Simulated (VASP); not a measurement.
# MoS2 in VASP: settings compared

The runs below take MoS2 through single point, with PBEsol, HSE06.

Program: VASP 6.6.1. These are calculated values, not measurements. Logs are shortened: lines on timing, memory, paths and dates and some standing lists are left out, and cuts for length are marked.

## Step 1: The cell of the first run

The cell holds a slab with vacuum, 9 atoms: a = 3.116 Å, b = 3.116 Å, c = 34.800 Å, α = 90.00°, β = 90.00°, γ = 120.00°.

## Step 2: Single point, PBEsol

INCAR reads:

```
ALGO = Normal
EDIFF = 1E-6
ENCUT = 520
GGA = PS
ISIF = 2
ISMEAR = 0
LASPH = True
LCHARG = False
LREAL = False
LUSENCCL = False
LWAVE = False
NBANDS = 49
NELM = 100
PREC = Accurate
SIGMA = 0.01
```

KPOINTS reads:

```
k-points
0
Gamma
  6 6 1
```

POSCAR reads:

```
MoS2
1.0
    3.1159788172      0.0000000000      0.0000000000
   -1.5579894086      2.6985168134      0.0000000000
    0.0000000000      0.0000000000     34.8000000000
S Mo
6 3
Direct
    0.7500003333      0.2499996667      0.2883988396
    0.7500003333      0.2499996667      0.3781835420
    0.0833336667      0.9166663333      0.4551883439
    0.0833336667      0.9166663333      0.5448202642
    0.4166670000      0.5833330000      0.6218349655
    0.4166670000      0.5833330000      0.7116011604
    0.0833336667      0.9166663333      0.3333040868
    0.4166670000      0.5833330000      0.4999468162
    0.7500003333      0.2499996667      0.6666489666
```

Potentials or basis: VASP PAW PBE potentials, release 64 (S, Mo_sv).

The run is started by

```
cat potpaw_PBE.64/S/POTCAR potpaw_PBE.64/Mo_sv/POTCAR > POTCAR
mpirun -np 1 vasp_std > vasp.out
```

OUTCAR:

```text
EDIFF = 1E-6
   ENCUT = 520
   GGA = PS
   ISIF = 2
   ISMEAR = 0
   LASPH = True
   LREAL = False
   NELM = 100
   PREC = Accurate

 ion  position               nearest neighbor table
   1  0.750  0.250  0.288-   7 2.38   7 2.38   7 2.38
   2  0.750  0.250  0.378-   7 2.38   7 2.38   7 2.38
   3  0.083  0.917  0.455-   8 2.38   8 2.38   8 2.38
   4  0.083  0.917  0.545-   8 2.38   8 2.38   8 2.38
   5  0.417  0.583  0.622-   9 2.38   9 2.38   9 2.38
   6  0.417  0.583  0.712-   9 2.38   9 2.38   9 2.38
   7  0.083  0.917  0.333-   2 2.38   2 2.38   2 2.38   1 2.38   1 2.38   1 2.38
   8  0.417  0.583  0.500-   3 2.38   3 2.38   3 2.38   4 2.38   4 2.38   4 2.38
   9  0.750  0.250  0.667-   5 2.38   5 2.38   5 2.38   6 2.38   6 2.38   6 2.38

  LATTYP: Found a hexagonal cell.
 ALAT       =     3.1159788172
 C/A-ratio  =    11.1682402358

  Lattice vectors:

 A1 = (   3.1159788172,   0.0000000000,   0.0000000000)
 A2 = (  -1.5579894086,   2.6985168134,   0.0000000000)
 A3 = (   0.0000000000,   0.0000000000,  34.8000000000)

Analysis of symmetry for initial positions (statically):
=====================================================================
 Subroutine PRICEL returns:
 Original cell was already a primitive cell.

 Routine SETGRP: Setting up the symmetry group for a
 hexagonal supercell.

 Subroutine GETGRP returns: Found  6 space group operations
 (whereof  2 operations were pure point group operations)
 out of a pool of 24 trial point group operations.

The static configuration has the point symmetry C_1h.
 The point group associated with its full space group is C_3v.

Analysis of symmetry for dynamics (positions and initial velocities):
=====================================================================
 Subroutine PRICEL returns:
 Original cell was already a primitive cell.

 Routine SETGRP: Setting up the symmetry group for a
 hexagonal supercell.

 Subroutine GETGRP returns: Found  6 space group operations
 (whereof  2 operations were pure point group operations)
 out of a pool of 24 trial point group operations.

The dynamic configuration has the point symmetry C_1h.
 The point group associated with its full space group is C_3v.

 Subroutine INISYM returns: Found  6 space group operations
 (whereof  2 operations are pure point group operations),
 and found     1 'primitive' translations
[... 95 lines left out ...]
   IBRION =     -1    ionic relax: 0-MD 1-quasi-New 2-CG
   NFREE  =      0    steps in history (QN), initial steepest desc. (CG)
   ISIF   =      2    stress and relaxation
   ISYM   =      2    0-nonsym 1-usesym 2-fastsym
   POTIM  = 0.5000    time-step for ionic-motion
   TEBEG  =    0.0;   TEEND  =   0.0 temperature during run
   PSTRESS=    0.0 pullay stress
   NELECT =      78.0000    total number of electrons
   NUPDOWN=      -1.0000    fix difference up-down
   EMIN   =  10.00;   EMAX   =-10.00  energy-range for DOS
   EFERMI =   0.00;   METHOD = LEGACY
   ISMEAR =     0;   SIGMA  =   0.01  broadening in eV -4-tet -1-fermi 0-gaus
   EFERMI_NEDOS =   21; number of points for ismear=-14 and -15
   IALGO  =     38    algorithm
   IMIX   =      4    mixing-type and parameters
     AMIX     =   0.40;   BMIX     =  1.00
     AMIX_MAG =   1.60;   BMIX_MAG =  1.00
  volume/ion in A,a.u.               =      32.51       219.41
  Fermi-wavevector in a.u.,A,eV,Ry     =   1.053594  1.991005 15.103296  1.110061
  Thomas-Fermi vector in A             =   2.188722
   LORBIT       =      0    0 simple, 1 ext, 2 COOP (PROOUT), +10 PAW based schemes
   GGA     = PS    functional components
   LHFCALC =     F    Hartree Fock is set to
   AEXX    =    0.0000 exact exchange contribution
   IVDW    =     0    specifies the selected vdW correction
   LEPSILON=     F    determine dielectric tensor
   LRPA    =     F    only Hartree local field effects (RPA)
 non-spin polarized calculation
 Gauss-broadening in eV      SIGMA  =   0.01
  energy-cutoff  :      520.00
  volume of cell :      292.62
 maximum number of plane-waves:      7912
 NGX is ok and might be reduce to    24
   NGX = 11   NGY = 11   NGZ =129

 number of electron      77.9999994 magnetization

 Free energy of the ion-electron system (eV)
  ---------------------------------------------------
  ext. energy  EPLUGINS =         0.00000000
  ---------------------------------------------------
  free energy    TOTEN  =       -70.21737240 eV

  energy without entropy =      -70.21737240  energy(sigma->0) =      -70.21737240

 E-fermi :   2.0553     XC(G=0):  -6.1200

 val. band max:        1.8903102764   @ k =   0.0000   0.0000   0.0000
 cond. band min:       2.6652990753   @ k =   0.1667   0.1667   0.0000
 fundamental gap:      0.7749887989
 Fermi energy:         2.0553074314

 k-point     1 :       0.0000    0.0000    0.0000
  band No.  band energies     occupation
      1     -59.7435      2.00000
      2     -59.6406      2.00000
      3     -59.5316      2.00000
      4     -33.9793      2.00000
      5     -33.8791      2.00000
      6     -33.7679      2.00000
[... 353 lines left out ...]
     48       4.9054      0.00000
     49       6.1928      0.00000

------------------------ aborting loop because EDIFF is reached ----------------------------------------

  FORCE on cell =-STRESS in cart. coord.  units (eV):
  Direction    XX          YY          ZZ          XY          YZ          ZX
  --------------------------------------------------------------------------------------
  -------------------------------------------------------------------------------------
  Total        3.1902122      3.1902122      2.5972916      0.0000000      0.0000000     -0.0000000
  in kB       17.4675217     17.4675217     14.2210748      0.0000000      0.0000000     -0.0000000
  external PRESSURE =      16.3853727 kB  Pullay stress =       0.0000000 kB

 VOLUME and BASIS-vectors are now :
 -----------------------------------------------------------------------------
  energy-cutoff  :      520.00
  volume of cell :      292.62
      direct lattice vectors                 reciprocal lattice vectors
     3.115978817  0.000000000  0.000000000     0.320926444  0.185286969 -0.000000000
    -1.557989409  2.698516813  0.000000000     0.000000000  0.370573937  0.000000000
     0.000000000  0.000000000 34.800000000     0.000000000 -0.000000000  0.028735632

 POSITION                                       TOTAL-FORCE (eV/Angst)
 -----------------------------------------------------------------------------------
      1.94749      0.67463     10.03628         0.000000     -0.000000     -0.080026
      1.94749      0.67463     13.16079        -0.000000     -0.000000     -0.040681
     -1.16849      2.47364     15.84055         0.000000     -0.000000      0.012700
     -1.16849      2.47364     18.95975         0.000000     -0.000000     -0.014043
      0.38950      1.57413     21.63986         0.000000     -0.000000      0.039679
      0.38950      1.57413     24.76372         0.000000     -0.000000      0.079253
     -1.16849      2.47364     11.59898         0.000000     -0.000000     -0.102625
      0.38950      1.57413     17.39815         0.000000      0.000000      0.001275
      1.94749      0.67463     23.19938        -0.000000     -0.000000      0.104466
 -----------------------------------------------------------------------------------
    total drift:                                0.000001     -0.000001     -0.000130

  FREE ENERGIE OF THE ION-ELECTRON SYSTEM (eV)
  ---------------------------------------------------
  free  energy   TOTEN  =       -70.2173723951 eV

  energy  without entropy=      -70.2173723951  energy(sigma->0) =      -70.21737240
```

stdout:

```text
Offloading initialized ...    1 GPUs detected
 POSCAR found type information on POSCAR S Mo
 POSCAR found :  2 types and       9 ions
 scaLAPACK will be used selectively (only on CPU)
 -----------------------------------------------------------------------------
|                                                                             |
|                                                                             |
|     You enforced a specific xc type in the INCAR file but a different       |
|     I HOPE YOU KNOW WHAT YOU ARE DOING!                                     |
|                                                                             |
 -----------------------------------------------------------------------------

 LDA part: xc-table for (Slater+PW92), standard interpolation
 POSCAR, INCAR and KPOINTS ok, starting setup
 FFT: planning ... GRIDC
 FFT: planning ... GRID_SOFT
 FFT: planning ... GRID
 WAVECAR not read
 entering main loop
```

Run time: 71 s. Hardware: 1 × NVIDIA H100 80GB with 1 thread of AMD EPYC 7R13 (Zen 3), shared host; peak memory 1.4 GiB.

Results:

| Property | Result |
| --- | --- |
| Free energy | -70.2174 eV |
| Largest force | 0.104 eV/Å |
| Band gap on the k mesh | 0.78 eV (least direct gap 1.67 eV) |

Forces on the atoms (eV/Å):
```
S    0.000  0.000 -0.080
S    0.000  0.000 -0.041
S    0.000  0.000  0.013
S    0.000  0.000 -0.014
S    0.000  0.000  0.040
S    0.000  0.000  0.079
Mo   0.000  0.000 -0.103
Mo   0.000  0.000  0.001
Mo   0.000  0.000  0.104
```

Caveat: there is no dipole correction, which matters where the two faces differ; the PAW data sets were made with another functional, which shifts forces and pressure a little.

## Step 3: Single point, PBEsol

This run uses another cell than the first one.

INCAR reads:

```
  PREC = Accurate
  ENCUT = 520
  EDIFF = 1E-7
  ISMEAR = 0
  SIGMA = 0.01
  LREAL = F
  LASPH = T
  NELM = 60
  ALGO = Normal
  ISIF = 2
  LWAVE = F
  LCHARG = F
  GGA = PS
  NBANDS = 49
  LUSENCCL = F
```

KPOINTS reads:

```
Automatic mesh
0
Gamma
  9 9 1
```

POSCAR reads:

```
MoS2
1.0
    3.1159788172      0.0000000000      0.0000000000
   -1.5579894086      2.6985168134      0.0000000000
    0.0000000000      0.0000000000     22.8000000000
S Mo
6 3
Direct
    0.7500003333      0.2499996667      0.1770298078
    0.7500003333      0.2499996667      0.3140696168
    0.0833336667      0.9166663333      0.4316032618
    0.0833336667      0.9166663333      0.5684098769
    0.4166670000      0.5833330000      0.6859586315
    0.4166670000      0.5833330000      0.8229701922
    0.0833336667      0.9166663333      0.2455693956
    0.4166670000      0.5833330000      0.4999188247
    0.7500003333      0.2499996667      0.7543589490
```

Potentials or basis: VASP PAW PBE potentials, release 64 (S, Mo_sv).

The run is started by

```
cat potpaw_PBE.64/S/POTCAR potpaw_PBE.64/Mo_sv/POTCAR > POTCAR
mpirun -np 1 vasp_std > vasp.out
```

OUTCAR:

```text
PREC = Accurate
   ENCUT = 520
   EDIFF = 1E-7
   ISMEAR = 0
   LREAL = F
   LASPH = T
   NELM = 60
   ISIF = 2
   GGA = PS

 ion  position               nearest neighbor table
   1  0.750  0.250  0.177-   7 2.38   7 2.38   7 2.38
   2  0.750  0.250  0.314-   7 2.38   7 2.38   7 2.38
   3  0.083  0.917  0.432-   8 2.38   8 2.38   8 2.38
   4  0.083  0.917  0.568-   8 2.38   8 2.38   8 2.38
   5  0.417  0.583  0.686-   9 2.38   9 2.38   9 2.38
   6  0.417  0.583  0.823-   9 2.38   9 2.38   9 2.38
   7  0.083  0.917  0.246-   2 2.38   2 2.38   2 2.38   1 2.38   1 2.38   1 2.38
   8  0.417  0.583  0.500-   3 2.38   3 2.38   3 2.38   4 2.38   4 2.38   4 2.38
   9  0.750  0.250  0.754-   5 2.38   5 2.38   5 2.38   6 2.38   6 2.38   6 2.38

  LATTYP: Found a hexagonal cell.
 ALAT       =     3.1159788172
 C/A-ratio  =     7.3171229131

  Lattice vectors:

 A1 = (   3.1159788172,   0.0000000000,   0.0000000000)
 A2 = (  -1.5579894086,   2.6985168134,   0.0000000000)
 A3 = (   0.0000000000,   0.0000000000,  22.8000000000)

[... 183 lines left out ...]
 Fermi energy:         5.7581373973

 k-point     1 :       0.0000    0.0000    0.0000
  band No.  band energies     occupation
      1     -56.0745      2.00000
      2     -55.9835      2.00000
      3     -55.8864      2.00000
      4     -30.3082      2.00000
      5     -30.2199      2.00000
      6     -30.1206      2.00000
[... 613 lines left out ...]
     48       8.5606      0.00000
     49       9.8979      0.00000

------------------------ aborting loop because EDIFF is reached ----------------------------------------

  FORCE on cell =-STRESS in cart. coord.  units (eV):
  Direction    XX          YY          ZZ          XY          YZ          ZX
  --------------------------------------------------------------------------------------
  -------------------------------------------------------------------------------------
  Total        3.2130756      3.2130756      2.5827781      0.0000000     -0.0000000      0.0000000
  in kB       26.8520256     26.8520256     21.5845604      0.0000000     -0.0000000      0.0000000
  external PRESSURE =      25.0962038 kB  Pullay stress =       0.0000000 kB

 VOLUME and BASIS-vectors are now :
 -----------------------------------------------------------------------------
  energy-cutoff  :      520.00
  volume of cell :      191.71
      direct lattice vectors                 reciprocal lattice vectors
     3.115978817  0.000000000  0.000000000     0.320926444  0.185286969 -0.000000000
    -1.557989409  2.698516813  0.000000000     0.000000000  0.370573937  0.000000000
     0.000000000  0.000000000 22.800000000     0.000000000 -0.000000000  0.043859649

 POSITION                                       TOTAL-FORCE (eV/Angst)
 -----------------------------------------------------------------------------------
      1.94749      0.67463      4.03628        -0.000000     -0.000000     -0.079130
      1.94749      0.67463      7.16079        -0.000000      0.000000     -0.046241
     -1.16849      2.47364      9.84055        -0.000000     -0.000000      0.015323
     -1.16849      2.47364     12.95975         0.000000     -0.000000     -0.019858
      0.38950      1.57413     15.63986        -0.000000     -0.000000      0.042653
      0.38950      1.57413     18.76372         0.000000      0.000000      0.075954
     -1.16849      2.47364      5.59898        -0.000000     -0.000000     -0.099800
      0.38950      1.57413     11.39815        -0.000000     -0.000000      0.004539
      1.94749      0.67463     17.19938         0.000000     -0.000000      0.106560
 -----------------------------------------------------------------------------------
    total drift:                                0.000001     -0.000001     -0.000092

  FREE ENERGIE OF THE ION-ELECTRON SYSTEM (eV)
  ---------------------------------------------------
  free  energy   TOTEN  =       -70.2183061687 eV

  energy  without entropy=      -70.2183061687  energy(sigma->0) =      -70.21830617
```

stdout:

```text
Offloading initialized ...    1 GPUs detected
 POSCAR found type information on POSCAR S Mo
 POSCAR found :  2 types and       9 ions
 scaLAPACK will be used selectively (only on CPU)
 -----------------------------------------------------------------------------
|                                                                             |
|                                                                             |
|     You enforced a specific xc type in the INCAR file but a different       |
|     I HOPE YOU KNOW WHAT YOU ARE DOING!                                     |
|                                                                             |
 -----------------------------------------------------------------------------

 LDA part: xc-table for (Slater+PW92), standard interpolation
 POSCAR, INCAR and KPOINTS ok, starting setup
 FFT: planning ... GRIDC
 FFT: planning ... GRID_SOFT
 FFT: planning ... GRID
 WAVECAR not read
 entering main loop
```

It took 93 s on 1 × NVIDIA H100 80GB with 1 thread of AMD EPYC 7R13 (Zen 3), shared host; peak memory 1.4 GiB.

What came out:

```
Free energy            : -70.2183 eV
Largest force          : 0.107 eV/Å
Band gap on the k mesh : 0.85 eV (least direct gap 1.70 eV)
```

Forces on the atoms (eV/Å):
```
S    0.000  0.000 -0.079
S    0.000  0.000 -0.046
S    0.000  0.000  0.015
S    0.000  0.000 -0.020
S    0.000  0.000  0.043
S    0.000  0.000  0.076
Mo   0.000  0.000 -0.100
Mo   0.000  0.000  0.005
Mo   0.000  0.000  0.107
```

Caveat: there is no dipole correction, which matters where the two faces differ; the PAW data sets were made with another functional, which shifts forces and pressure a little.

## Step 4: Single point, HSE06

This run uses another cell than the first one.

POSCAR reads:

```
MoS2
1.0
    3.1159788172      0.0000000000      0.0000000000
   -1.5579894086      2.6985168134      0.0000000000
    0.0000000000      0.0000000000     52.7000000000
S Mo
6 3
Direct
    0.7500003333      0.2499996667      0.3602709605
    0.7500003333      0.2499996667      0.4195595306
    0.0833336667      0.9166663333      0.4704090013
    0.0833336667      0.9166663333      0.5295966830
    0.4166670000      0.5833330000      0.5804526907
    0.4166670000      0.5833330000      0.6397290395
    0.0833336667      0.9166663333      0.3899237613
    0.4166670000      0.5833330000      0.4999648805
    0.7500003333      0.2499996667      0.6100452379
```

INCAR.step1 reads:

```
  ALGO = Normal
  DIPOL = 0.5 0.5 0.500
  EDIFF = 1E-5
  ENCUT = 520
  GGA = PE
  IDIPOL = 3
  ISIF = 2
  ISMEAR = 0
  LASPH = T
  LDIPOL = T
  LREAL = F
  LUSENCCL = F
  LWAVE = T
  NBANDS = 49
  NELM = 80
  PREC = Accurate
  SIGMA = 0.01
```

INCAR.step2 reads:

```
  ALGO = Normal
  DIPOL = 0.5 0.5 0.500
  EDIFF = 1E-6
  ENCUT = 520
  GGA = PE
  HFSCREEN = 0.2079
  IDIPOL = 3
  ISIF = 2
  ISMEAR = 0
  ISTART = 1
  LASPH = T
  LCHARG = T
  LDIPOL = T
  LELF = T
  LHFCALC = T
  LREAL = F
  LUSENCCL = F
  LVACPOTAV = T
  LVHAR = T
  LWAVE = F
  NBANDS = 49
  NELM = 80
  PREC = Accurate
  PRECFOCK = Fast
  SIGMA = 0.01
```

KPOINTS reads:

```
k-points
0
Gamma
  6 6 1
```

The run is started by

```
cat potpaw_PBE.64/S/POTCAR potpaw_PBE.64/Mo_sv/POTCAR > POTCAR
cp INCAR.step1 INCAR
mpirun -np 1 vasp_std > vasp.out
cp INCAR.step2 INCAR
mpirun -np 1 vasp_std > vasp.out
```

Wall time 54 min (1 × NVIDIA H100 80GB with 1 thread of AMD EPYC 7R13 (Zen 3), shared host); peak memory 1.5 GiB.

The run converged. Its results:

```
Free energy                            : -78.2279 eV
Largest force                          : 0.428 eV/Å
Band gap on the k mesh                 : 1.35 eV (least direct gap 2.16 eV)
Ionisation potential of the upper face : 5.53 eV
```

Forces in eV/Å, atoms in the order of the input:
```
S    0.000  0.000  0.118
S    0.000  0.000 -0.428
S    0.000  0.000  0.390
S    0.000  0.000 -0.402
S    0.000  0.000  0.422
S    0.000  0.000 -0.123
Mo   0.000  0.000 -0.109
Mo   0.000  0.000  0.012
Mo   0.000  0.000  0.121
```

Levels at points of the mesh, in eV from the valence-band top:
```csv
k point,band 36,band 37,band 38,band 39,band 40,band 41,band 42,band 43
"(0.00, 0.00, 0.00)",-2.07,-1.41,-0.42,0.00,2.62,2.62,2.74,2.74
"(0.50, 0.00, 0.00)",-1.88,-1.77,-1.74,-1.59,2.17,2.27,2.40,2.65
```

Caveat: the PAW data sets were made with another functional, which shifts forces and pressure a little.

## Step 5: The runs side by side

```tsv
level	cell	k mesh	dipole correction	grid for exact exchange (PRECFOCK)	share of exact exchange	screening parameter	gap on the mesh (eV)	largest force (eV/Å)
PBEsol	a = 3.116, b = 3.116, c = 34.800 Å, angles 90.0, 90.0, 120.0°, 9 atoms	6 × 6 × 1	no	-	-	-	0.78	0.10
PBEsol	a = 3.116, b = 3.116, c = 22.800 Å, angles 90.0, 90.0, 120.0°, 9 atoms	9 × 9 × 1	no	-	-	-	0.85	0.11
HSE06	a = 3.116, b = 3.116, c = 52.700 Å, angles 90.0, 90.0, 120.0°, 9 atoms	6 × 6 × 1	yes	Fast	0.25	0.2079 1/Å	1.35	0.43
```

Alike in all rows: task single point; potentials or basis VASP PAW PBE potentials, release 64 (S, Mo_sv); no spin polarisation; cutoff (eV) 520; smearing gaussian 0.01 eV.

Caveats: the PAW data sets were made with another functional, which shifts forces and pressure a little; there is no dipole correction, which matters where the two faces differ (at least some runs).

Total energies depend on the potentials used, so only differences within one code and one set of settings carry meaning.
